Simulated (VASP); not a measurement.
# TbSe (Fm-3m) in VASP: settings compared

TbSe is run at these levels: LDA, PBEsol; tasks: electric field gradients.

All numbers are computed with VASP 6.6.1; they aren't measurements. Logs are shortened: lines on timing, memory, paths and dates and some standing lists are left out, and cuts for length are marked.

### 1 The cell of the first run

It takes space group Fm-3m (No. 225, cubic). Conventional cell: a = 5.817 Å, b = 5.817 Å, c = 5.817 Å, α = 90.00°, β = 90.00°, γ = 90.00°. Within 3.8 Å of Tb (site symmetry m-3m) lie 6 Se at 2.91 Å. Within 3.8 Å of Se (site symmetry m-3m) lie 6 Tb at 2.91 Å.

### 2 Electric field gradients, LDA, collinear spin, ferromagnetic start (24.60 Å³/atom)

Input file INCAR:

```
SYSTEM = TbSe
ALGO = Normal ; EDIFF = 1E-8
ENCUT = 520 ; GGA = CA
ISIF = 2 ; ISMEAR = -1
ISPIN = 2 ; LASPH = .TRUE.
LCHARG = .FALSE. ; LEFG = .TRUE.
LMAXMIX = 6 ; LORBIT = 11
LREAL = .FALSE. ; LWAVE = .FALSE.
MAGMOM = 6 0 ; NBANDS = 24
NELM = 150 ; PREC = Accurate
SIGMA = 0.05
```

Input file KPOINTS:

```
k-points
0
G
  11 11 11
  0 0 0
```

Input file POSCAR:

```
TbSe
1.0
    0.0000000000      2.9082740687      2.9082740687
    2.9082740687      0.0000000000      2.9082740687
    2.9082740687      2.9082740687      0.0000000000
Tb Se
1 1
Direct
    0.0000000000      0.0000000000      0.0000000000
    0.5000000000      0.5000000000      0.5000000000
```

Potentials or basis: VASP PAW PBE potentials, release 64 (Tb, Se).

On the command line:

```bash
cat potpaw_PBE.64/Tb/POTCAR potpaw_PBE.64/Se/POTCAR > POTCAR
mpirun -np 1 vasp_std > vasp.out
```

OUTCAR:

```text
SYSTEM = TbSe
   EDIFF = 1E-8
   ENCUT = 520
   GGA = CA
   ISIF = 2
   ISMEAR = -1
   ISPIN = 2
   LASPH = .TRUE.
   LORBIT = 11
   LREAL = .FALSE.
   NELM = 150
   PREC = Accurate

 ion  position               nearest neighbor table
   1  0.000  0.000  0.000-   2 2.91   2 2.91   2 2.91   2 2.91   2 2.91   2 2.91
   2  0.500  0.500  0.500-   1 2.91   1 2.91   1 2.91   1 2.91   1 2.91   1 2.91

  LATTYP: Found a face centered cubic cell.
 ALAT       =     5.8165481374

  Lattice vectors:

 A1 = (   0.0000000000,   2.9082740687,   2.9082740687)
 A2 = (   2.9082740687,   0.0000000000,   2.9082740687)
 A3 = (   2.9082740687,   2.9082740687,   0.0000000000)

Analysis of symmetry for initial positions (statically):
=====================================================================
 Subroutine PRICEL returns:
 Original cell was already a primitive cell.

 Routine SETGRP: Setting up the symmetry group for a
 face centered cubic supercell.

 Subroutine GETGRP returns: Found 48 space group operations
 (whereof 48 operations were pure point group operations)
 out of a pool of 48 trial point group operations.

The static configuration has the point symmetry O_h .

Analysis of symmetry for dynamics (positions and initial velocities):
=====================================================================
 Subroutine PRICEL returns:
 Original cell was already a primitive cell.

 Routine SETGRP: Setting up the symmetry group for a
 face centered cubic supercell.

 Subroutine GETGRP returns: Found 48 space group operations
 (whereof 48 operations were pure point group operations)
 out of a pool of 48 trial point group operations.

The dynamic configuration has the point symmetry O_h .

Analysis of structural, dynamic, and magnetic symmetry:
=====================================================================
 Subroutine PRICEL returns:
 Original cell was already a primitive cell.

 Routine SETGRP: Setting up the symmetry group for a
 face centered cubic supercell.

 Subroutine GETGRP returns: Found 48 space group operations
 (whereof 48 operations were pure point group operations)
 out of a pool of 48 trial point group operations.

The overall configuration has the point symmetry O_h .

 Subroutine INISYM returns: Found 48 space group operations
 (whereof 48 operations are pure point group operations),
 and found     1 'primitive' translations

----------------------------------------------------------------------------------------

                                     Primitive cell

  volume of cell :      49.1967

  direct lattice vectors                    reciprocal lattice vectors
     0.000000000  2.908274069  2.908274069    -0.171923274  0.171923274  0.171923274
     2.908274069  0.000000000  2.908274069     0.171923274 -0.171923274  0.171923274
     2.908274069  2.908274069  0.000000000     0.171923274  0.171923274 -0.171923274

  length of vectors
     4.112920631  4.112920631  4.112920631     0.297779846  0.297779846  0.297779846

  position of ions in fractional coordinates (direct lattice)
     0.000000000  0.000000000  0.000000000
     0.500000000  0.500000000  0.500000000

  ion indices of the primitive-cell ions
   primitive index   ion index
                 1           1
                 2           2

----------------------------------------------------------------------------------------

 KPOINTS: k-points

Automatic generation of k-mesh.
 Grid dimensions read from file:
 generate k-points for:   11   11   11

 Generating k-lattice:

  Cartesian coordinates                     Fractional coordinates (reciprocal lattice)
    -0.015629389  0.015629389  0.015629389     0.090909091  0.000000000  0.000000000
     0.015629389 -0.015629389  0.015629389     0.000000000  0.090909091  0.000000000
     0.015629389  0.015629389 -0.015629389     0.000000000  0.000000000  0.090909091

  Length of vectors
     0.027070895  0.027070895  0.027070895

  Shift w.r.t. Gamma in fractional coordinates (k-lattice)
     0.000000000  0.000000000  0.000000000

 Subroutine IBZKPT returns following result:
 ===========================================

 Found     56 irreducible k-points:

 Following reciprocal coordinates:
            Coordinates               Weight
  0.000000  0.000000  0.000000      1.000000
  0.090909  0.000000  0.000000      8.000000
  0.181818  0.000000  0.000000      8.000000
  0.272727  0.000000  0.000000      8.000000
  0.363636  0.000000  0.000000      8.000000
  0.454545  0.000000  0.000000      8.000000
[... 16 lines left out ...]
 -0.272727  0.181818  0.000000     24.000000
 -0.181818  0.181818  0.000000     12.000000
 [... further k-points ...]
   k-points           NKPTS =     56   k-points in BZ     NKDIM =     56   number of bands    NBANDS=     24
   number of dos      NEDOS =    301   number of ions     NIONS =      2
   total plane-waves  NPLWV =  32768
   dimension x,y,z NGX =    32 NGY =   32 NGZ =   32
   dimension x,y,z NGXF=    64 NGYF=   64 NGZF=   64
   ions per type =               1   1
   NGX,Y,Z   is equivalent  to a cutoff of  12.93, 12.93, 12.93 a.u.
   NGXF,Y,Z  is equivalent  to a cutoff of  25.87, 25.87, 25.87 a.u.
 SYSTEM =  TbSe
   PREC   = accura    normal or accurate (medium, high low for compatibility)
   ISTART =      0    job   : 0-new  1-cont  2-samecut
   ICHARG =      2    charge: 1-file 2-atom 10-const
   ISPIN  =      2    spin polarized calculation?
   LNONCOLLINEAR =      F non collinear calculations
   LSORBIT =      F    spin-orbit coupling
   LASPH  =      T    aspherical Exc in radial PAW
   ENCUT  =  520.0 eV  38.22 Ry    6.18 a.u.   7.65  7.65  7.65*2*pi/ulx,y,z
   NELM   =    150;   NELMIN=  2; NELMDL= -5     # of ELM steps
   EDIFF  = 0.1E-07   stopping-criterion for ELM
   LREAL  =      F    real-space projection
   EDIFFG = 0.1E-06   stopping-criterion for IOM
   NSW    =      0    number of steps for IOM
   IBRION =     -1    ionic relax: 0-MD 1-quasi-New 2-CG
   NFREE  =      0    steps in history (QN), initial steepest desc. (CG)
   ISIF   =      2    stress and relaxation
   ISYM   =      2    0-nonsym 1-usesym 2-fastsym
   POTIM  = 0.5000    time-step for ionic-motion
   TEBEG  =    0.0;   TEEND  =   0.0 temperature during run
   PSTRESS=    0.0 pullay stress
   NELECT =      25.0000    total number of electrons
   NUPDOWN=      -1.0000    fix difference up-down
   EMIN   =  10.00;   EMAX   =-10.00  energy-range for DOS
   EFERMI =   0.00;   METHOD = LEGACY
   ISMEAR =    -1;   SIGMA  =   0.05  broadening in eV -4-tet -1-fermi 0-gaus
   EFERMI_NEDOS =   21; number of points for ismear=-14 and -15
   IALGO  =     38    algorithm
   IMIX   =      4    mixing-type and parameters
     AMIX     =   0.40;   BMIX     =  1.00
     AMIX_MAG =   1.60;   BMIX_MAG =  1.00
  volume/ion in A,a.u.               =      24.60       166.00
  Fermi-wavevector in a.u.,A,eV,Ry     =   1.306400  2.468738 23.220804  1.706681
  Thomas-Fermi vector in A             =   2.437205
   LORBIT       =     11    0 simple, 1 ext, 2 COOP (PROOUT), +10 PAW based schemes
   GGA     = CA    functional components
   LHFCALC =     F    Hartree Fock is set to
   AEXX    =    0.0000 exact exchange contribution
   IVDW    =     0    specifies the selected vdW correction
   LEPSILON=     F    determine dielectric tensor
   LRPA    =     F    only Hartree local field effects (RPA)
 spin polarized calculation
  energy-cutoff  :      520.00
  volume of cell :       49.20
 maximum number of plane-waves:      1363
   NGX = 15   NGY = 15   NGZ = 15

 number of electron      24.9999993 magnetization       5.5272894

 Free energy of the ion-electron system (eV)
  ---------------------------------------------------
  ext. energy  EPLUGINS =         0.00000000
  ---------------------------------------------------
  free energy    TOTEN  =       -17.84216325 eV

  energy without entropy =      -17.73371504  energy(sigma->0) =      -17.78793914

 E-fermi :   4.7809     XC(G=0): -10.6570

 val. band max:        4.7727133018   @ k =  -0.2727   0.2727   0.0000
 cond. band min:       4.7825920821   @ k =  -0.2727   0.2727   0.0909
 fundamental gap:      0.0098787803
 Fermi energy:         4.7809157521

 spin component 1

 k-point     1 :       0.0000    0.0000    0.0000
  band No.  band energies     occupation
      1     -41.1678      1.00000
      2     -17.9998      1.00000
      3     -17.9998      1.00000
      4     -17.9998      1.00000
      5      -9.8481      1.00000
      6       0.6208      1.00000
[... 16 lines left out ...]
     23      17.9340      0.00000
     24      17.9340      0.00000

 k-point     2 :       0.0909    0.0000    0.0000
  band No.  band energies     occupation
      1     -41.1670      1.00000
      2     -18.0258      1.00000
      3     -18.0014      1.00000
      4     -18.0014      1.00000
      5      -9.7714      1.00000
      6       0.5393      1.00000
[... 16 lines left out ...]
     23      16.6151      0.00000
     24      17.2356      0.00000
[... 565 lines left out ...]
     23      12.9968      0.00000
     24      13.3474      0.00000

 k-point    24 :      -0.1818    0.1818    0.0000
  band No.  band energies     occupation
      1     -41.1604      1.00000
      2     -18.1698      1.00000
      3     -18.0547      1.00000
      4     -18.0059      1.00000
      5      -9.2402      1.00000
      6      -0.5378      1.00000
[... 16 lines left out ...]
     23      13.3983      0.00000
     24      14.7871      0.00000

 [... further k-points ...]

 spin component 2

 k-point     1 :       0.0000    0.0000    0.0000
  band No.  band energies     occupation
      1     -38.9191      1.00000
      2     -16.3711      1.00000
      3     -16.3711      1.00000
      4     -16.3711      1.00000
      5      -9.8321      1.00000
      6       1.9684      1.00000
[... 16 lines left out ...]
     23      18.4789      0.00000
     24      18.4789      0.00000

 k-point     2 :       0.0909    0.0000    0.0000
  band No.  band energies     occupation
      1     -38.9180      1.00000
      2     -16.4074      1.00000
      3     -16.3729      1.00000
      4     -16.3729      1.00000
      5      -9.7462      1.00000
      6       1.5201      1.00000
[... 16 lines left out ...]
     23      17.0755      0.00000
     24      17.7304      0.00000
[... 565 lines left out ...]
     23      13.4835      0.00000
     24      13.7820      0.00000

 k-point    24 :      -0.1818    0.1818    0.0000
  band No.  band energies     occupation
      1     -38.9095      1.00000
      2     -16.6053      1.00000
      3     -16.4407      1.00000
      4     -16.3773      1.00000
      5      -9.1674      1.00000
      6      -0.3936      1.00000
[... 16 lines left out ...]
     23      13.8769      0.00000
     24      15.2939      0.00000

 [... further k-points ...]
[... 5 lines left out ...]
  --------------------------------------------------------------------------------------
  -------------------------------------------------------------------------------------
  Total       -1.5232507     -1.5232507     -1.5232507     -0.0000000     -0.0000000      0.0000000
  in kB      -49.6073438    -49.6073438    -49.6073438     -0.0000000     -0.0000000      0.0000000
  external PRESSURE =     -49.6073438 kB  Pullay stress =       0.0000000 kB

 VOLUME and BASIS-vectors are now :
 -----------------------------------------------------------------------------
  energy-cutoff  :      520.00
  volume of cell :       49.20
      direct lattice vectors                 reciprocal lattice vectors
     0.000000000  2.908274069  2.908274069    -0.171923274  0.171923274  0.171923274
     2.908274069  0.000000000  2.908274069     0.171923274 -0.171923274  0.171923274
     2.908274069  2.908274069  0.000000000     0.171923274  0.171923274 -0.171923274

 POSITION                                       TOTAL-FORCE (eV/Angst)
 -----------------------------------------------------------------------------------
      0.00000      0.00000      0.00000         0.000000     -0.000000     -0.000000
      2.90827      2.90827      2.90827         0.000000      0.000000      0.000000
 -----------------------------------------------------------------------------------
    total drift:                                0.000000     -0.000000     -0.000000

  FREE ENERGIE OF THE ION-ELECTRON SYSTEM (eV)
  ---------------------------------------------------
  free  energy   TOTEN  =       -17.8421632536 eV

  energy  without entropy=      -17.7337150357  energy(sigma->0) =      -17.78793914

 Electric field gradients (V/A^2)
---------------------------------------------------------------------
 ion       V_xx      V_yy      V_zz      V_xy      V_xz      V_yz
---------------------------------------------------------------------
   1      -0.000    -0.000     0.000    -0.002    -0.002    -0.002
   2       0.000    -0.000     0.000    -0.000    -0.000    -0.000
---------------------------------------------------------------------

 Electric field gradients after diagonalization (V/A^2)
 (convention: |V_zz| > |V_xx| > |V_yy|)
----------------------------------------------------------------------
 ion       V_xx      V_yy      V_zz     asymmetry (V_yy - V_xx)/ V_zz
----------------------------------------------------------------------
   1       0.002     0.002    -0.004       0.000
   2       0.000     0.000    -0.001       0.000
----------------------------------------------------------------------

           NMR quadrupolar parameters

 Cq : quadrupolar parameter    Cq=e*Q*V_zz/h
 eta: asymmetry parameters     (V_yy - V_xx)/ V_zz
 Q  : nuclear electric quadrupole moment in mb (millibarn)
----------------------------------------------------------------------
 ion       Cq(MHz)       eta       Q (mb)
----------------------------------------------------------------------
   1      -0.000       0.000       1.000
   2      -0.000       0.000       1.000
----------------------------------------------------------------------

 total charge

# of ion       s       p       d       f       tot
--------------------------------------------------
    1        2.018   5.617   0.461   8.255  16.351
    2        1.436   2.458   0.035   0.000   3.929
--------------------------------------------------
tot          3.454   8.074   0.496   8.255  20.280

 magnetization (x)

# of ion       s       p       d       f       tot
--------------------------------------------------
    1       -0.004  -0.046   0.018   5.525   5.493
    2       -0.002  -0.012  -0.004   0.000  -0.018
--------------------------------------------------
tot         -0.006  -0.058   0.014   5.525   5.475
```

Wall time 1.7 min (1 thread of Intel Xeon 6975P-C (Granite Rapids), shared host); peak memory 0.25 GiB.

Results:

```
Free energy                                           : -17.8422 eV
Pressure                                              : -5.0 GPa
Net moment                                            : 5.53 μB per cell
Site moments                                          : Tb +5.49; Se -0.02 μB
Largest electric field gradient by atom               : zero within the noise of the run
Valence electrons inside the program's atomic spheres : Tb 16.35; Se 3.93
```

Caveat: the cell differs from its parent crystal (volume scaled by 1.04); the magnetic or orbital state may not be the lowest; the PAW data sets were made with another functional, which shifts forces and pressure a little; spin-orbit coupling is left out, which moves the levels of the heavy elements; without U or exact exchange the f levels are misplaced, which can shift volumes. The state reached can hang on the start; a lower one may exist.

(Part 1 of 2 ends here.)
